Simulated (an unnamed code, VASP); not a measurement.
# AgBr in two plane-wave programs, part 2 of 2

Wanted: the spread between two codes on one cell, functional and k mesh. The structure shown is the end of the unnamed-code relaxation below.

VASP 6.6.1 and the unnamed code.

So far: Starting point; the unnamed code: relaxation, HSE06.

**3. VASP: single point, HSE06**

Level of this step: HSE06; plane waves and PAW (Ag, Br) (VASP).

The same cell, functional and mesh now go to VASP, with its own data sets.

Lines of VASP's logs that name or quote its potential files are left out.

The run reads the wave functions of an earlier VASP run, which isn't shown here.

The input, INCAR:

```
SYSTEM = AgBr
PREC = Accurate
ENCUT = 400
EDIFF = 1E-06
NELM = 100
ISMEAR = 0
SIGMA = 0.01
LREAL = .FALSE.
ALGO = Normal
LHFCALC = .TRUE.
AEXX = 0.25
GGA = PE
HFSCREEN = 0.208
LASPH = .TRUE.
NBANDS = 15
PRECFOCK = Fast
LORBIT = 11
LWAVE = .FALSE.
LCHARG = .FALSE.
KPAR = 8
ISIF = 2
```

The input, POSCAR:

```
AgBr
1.0
    0.0000000000      2.9149109706      2.9149109706
    2.9149109706      0.0000000000      2.9149109706
    2.9149109706      2.9149109706      0.0000000000
Ag Br
1 1
Direct
    0.0000000000      0.0000000000      0.0000000000
    0.5000000000      0.5000000000      0.5000000000
```

The input, KPOINTS:

```
Automatic mesh
0
Gamma
6 6 6
0 0 0
```

PAW data sets: Ag and Br (PBE family, release 64).

On the command line:

```console
mpirun -np 8 vasp_std
```

Numbers of over 12 decimals in the logs are rounded to 6 here.

What it wrote:

```text
[banner, memory and clock lines left out]
running    8 mpi-ranks, on    1 nodes
 distrk:  each k-point on    1 cores,    8 groups
 distr:  one band on    1 cores,    1 groups

 POSCAR found type information on POSCAR AgBr
 POSCAR found :  2 types and       2 ions
|                                                                             |
|           W    W    AA    RRRRR   N    N  II  N    N   GGGG   !!!           |
|           W    W   A  A   R    R  NN   N  II  NN   N  G    G  !!!           |
|           W    W  A    A  R    R  N N  N  II  N N  N  G       !!!           |
|           W WW W  AAAAAA  RRRRR   N  N N  II  N  N N  G  GGG   !            |
|           WW  WW  A    A  R   R   N   NN  II  N   NN  G    G                |
|           W    W  A    A  R    R  N    N  II  N    N   GGGG   !!!           |
|                                                                             |
|     For optimal performance we recommend to set                             |
|       NCORE = 2 up to number-of-cores-per-socket                            |
|     NCORE specifies how many cores store one orbital (NPAR=cpu/NCORE).      |
|     This setting can greatly improve the performance of VASP for DFT.       |
|     The default, NCORE=1 might be grossly inefficient on modern             |
|     multi-core architectures or massively parallel machines. Do your        |
|     Unfortunately you need to use the default for GW and RPA                |
|     calculations (for HF NCORE is supported but not extensively tested      |
|     yet).                                                                   |
|                                                                             |

 LDA part: xc-table for (Slater+PW92), standard interpolation
 found WAVECAR, reading the header
 POSCAR, INCAR and KPOINTS ok, starting setup
 FFT: planning ... GRIDC
 FFT: planning ... GRID_SOFT
 FFT: planning ... GRID
 reading WAVECAR
 the WAVECAR file was read successfully
 initial charge from wavefunction
 entering main loop
       N       E                     dE             d eps       ncg     rms          rms(c)
DAV:   1    -0.610501563160E+01   -0.61050E+01   -0.39731E-01   487   0.758E+00    0.129E+00
DAV:   2    -0.610333161229E+01    0.16840E-02   -0.64033E-02   494   0.309E+00    0.868E-01
DAV:   3    -0.610242336356E+01    0.90825E-03   -0.76237E-03   564   0.102E+00    0.547E-01
DAV:   4    -0.610241017281E+01    0.13191E-04   -0.46622E-04   585   0.186E-01    0.327E-01
DAV:   5    -0.610238715850E+01    0.23014E-04   -0.45904E-05   557   0.672E-02    0.193E-01
DAV:   6    -0.610238485075E+01    0.23078E-05   -0.16829E-05   571   0.321E-02    0.117E-01
DAV:   7    -0.610238439100E+01    0.45975E-06   -0.17803E-06   550   0.115E-02
   1 F= -.61023844E+01 E0= -.61023844E+01  d E =-.900629E-73
```

From OUTCAR (step 3):

```text
ion  position               nearest neighbor table
   1  0.000  0.000  0.000-   2 2.91   2 2.91   2 2.91   2 2.91   2 2.91   2 2.91
   2  0.500  0.500  0.500-   1 2.91   1 2.91   1 2.91   1 2.91   1 2.91   1 2.91

  LATTYP: Found a face centered cubic cell.
 ALAT       =     5.8298219412

 Subroutine GETGRP returns: Found 48 space group operations
 (whereof 48 operations were pure point group operations)

The static configuration has the point symmetry O_h .

 Found     16 irreducible k-points:

   k-points           NKPTS =     16   k-points in BZ     NKDIM =    216   number of bands    NBANDS=     15

   dimension x,y,z NGX =    28 NGY =   28 NGZ =   28
   dimension x,y,z NGXF=    56 NGYF=   56 NGZF=   56

   ENCUT  =  400.0 eV  29.40 Ry    5.42 a.u.   6.72  6.72  6.72*2*pi/ulx,y,z

   NELECT =      18.0000    total number of electrons

 k-points in reciprocal lattice and weights: Automatic mesh
   0.00000000  0.00000000  0.00000000       0.005
   0.16666667  0.00000000  0.00000000       0.037
   0.33333333  0.00000000  0.00000000       0.037
   0.50000000  0.00000000  0.00000000       0.019
   0.16666667  0.16666667  0.00000000       0.028
   0.33333333  0.16666667  0.00000000       0.111
   0.50000000  0.16666667  0.00000000       0.111
  -0.33333333  0.16666667  0.00000000       0.111
  -0.16666667  0.16666667  0.00000000       0.056
[...]
-0.33333333  0.33333333  0.16666667       0.111
  -0.33333333  0.50000000  0.16666667       0.056

  exchange ACFDT corr.  =         0.00000000  see jH, gK, PRB 81, 115126

 average (electrostatic) potential at core
       1 -67.8296       2 -58.6675

 E-fermi :   2.2727

 k-point     1 :       0.0000    0.0000    0.0000
  band No.  band energies     occupation
    ...
      5      -0.9840      2.00000
      6      -0.9840      2.00000
      7       0.4797      2.00000
      8       0.4797      2.00000
      9       0.4797      2.00000
     10       4.1617      0.00000
     11      13.4566      0.00000
     12      13.4566      0.00000
     13      13.4566      0.00000
     14      14.6790      0.00000
    ...

 k-point     2 :       0.1667    0.0000    0.0000
  band No.  band energies     occupation
    ...
      5      -0.9218      2.00000
      6      -0.9218      2.00000
      7      -0.1508      2.00000
      8       1.0256      2.00000
      9       1.0256      2.00000
     10       5.4012      0.00000
     11      11.6143      0.00000
     12      12.7615      0.00000
     13      12.7615      0.00000
     14      14.5697      0.00000
    ...

 k-point     3 :       0.3333    0.0000    0.0000
  band No.  band energies     occupation
    ...
      5      -0.7873      2.00000
      6      -0.7873      2.00000
      7      -0.2968      2.00000
      8       1.8048      2.00000
      9       1.8048      2.00000
     10       6.9593      0.00000
     11      10.2807      0.00000
     12      11.0992      0.00000
     13      11.0992      0.00000
     14      14.9069      0.00000
    ...

  Total       -0.0933250     -0.0933250     -0.0933250     -0.0000000     -0.0000000      0.0000000
  in kB       -3.0185794     -3.0185794     -3.0185794     -0.0000000     -0.0000000      0.0000000
  external PRESSURE =      -3.0185794 kB  Pullay stress =       0.0000000 kB

  energy-cutoff  :      400.00
  volume of cell :       49.53
      direct lattice vectors                 reciprocal lattice vectors
     0.000000000  2.914910971  2.914910971    -0.171531826  0.171531826  0.171531826
     2.914910971  0.000000000  2.914910971     0.171531826 -0.171531826  0.171531826
     2.914910971  2.914910971  0.000000000     0.171531826  0.171531826 -0.171531826

 POSITION                                       TOTAL-FORCE (eV/Angst)
 -----------------------------------------------------------------------------------
      0.00000      0.00000      0.00000        -0.000000     -0.000000      0.000000
      2.91491      2.91491      2.91491         0.000000      0.000000     -0.000000
 -----------------------------------------------------------------------------------
    total drift:                               -0.000002     -0.000001     -0.000001

  FREE ENERGIE OF THE ION-ELECTRON SYSTEM (eV)
  ---------------------------------------------------
  free  energy   TOTEN  =        -6.1023843910 eV

  energy  without entropy=       -6.1023843910  energy(sigma->0) =       -6.10238439

 total charge
# of ion       s       p       d       tot
------------------------------------------
    1        0.189   0.128   9.422   9.739
    2        1.606   3.251   0.018   4.875
--------------------------------------------------
tot          1.795   3.379   9.440  14.614

[... 3 further parts left out ...]
```

The run ends at a pressure of -0.30 GPa.

**4. Differences**

Known differences besides the potentials themselves: exact exchange at q = 0 is treated differently, which shows on coarse meshes; VASP keeps PBE cores, the unnamed code makes them for the functional; fixed occupations in the unnamed code, narrow Gaussian smearing in VASP; the data sets hold 26 valence electrons in the unnamed code (on its default PAW (the set named soft_2) files) and 18 in VASP; the cutoff is 420 eV in the unnamed code and 400 eV in VASP; the unnamed code's pressure holds a Pulay correction, VASP's none; VASP takes a coarser grid for exact exchange (PRECFOCK = Fast). Total energies have different zeros and are not compared.

Both answers:

| quantity | unnamed code | VASP | difference |
| --- | --- | --- | --- |
| pressure (GPa) | 0.01 | -0.30 | +0.31 |
| gap on the k mesh (eV) | 2.039 | 2.015 | +0.023 |

A gap on the mesh is an upper bound, since the band edges may lie between its points.

**5. Summary of results**

* difference in gap on the k mesh (single point, HSE06): 0.023 eV

What this shows: The difference in gap on the k mesh is 0.023 eV (single point, HSE06), within the 0.08 eV picked in this series as the mark of a large difference. The data sets hold unlike numbers of valence electrons (26 in the unnamed code and 18 in VASP), so part of the differences may come from the potentials. 1 further pair of this series is not shown here. Such differences can come from data sets, numerical settings and the points named under the comparisons, not from the functional's error against experiment.

[Lines on the potential files, build, host, timing and source positions are cut from VASP's logs without a mark.]

[Logs are printed without paths, hosts, clocks, repeated set-up lines and the standing remarks that a program may print on its own settings, such as how far it seeks lower states.]

[Hosts, paths, dates, database ids (printed as entryN), source tags and the programs' standing remarks are cut or masked in the printed files.]

[VASP runs that did not converge can be left out without a line of their own.]
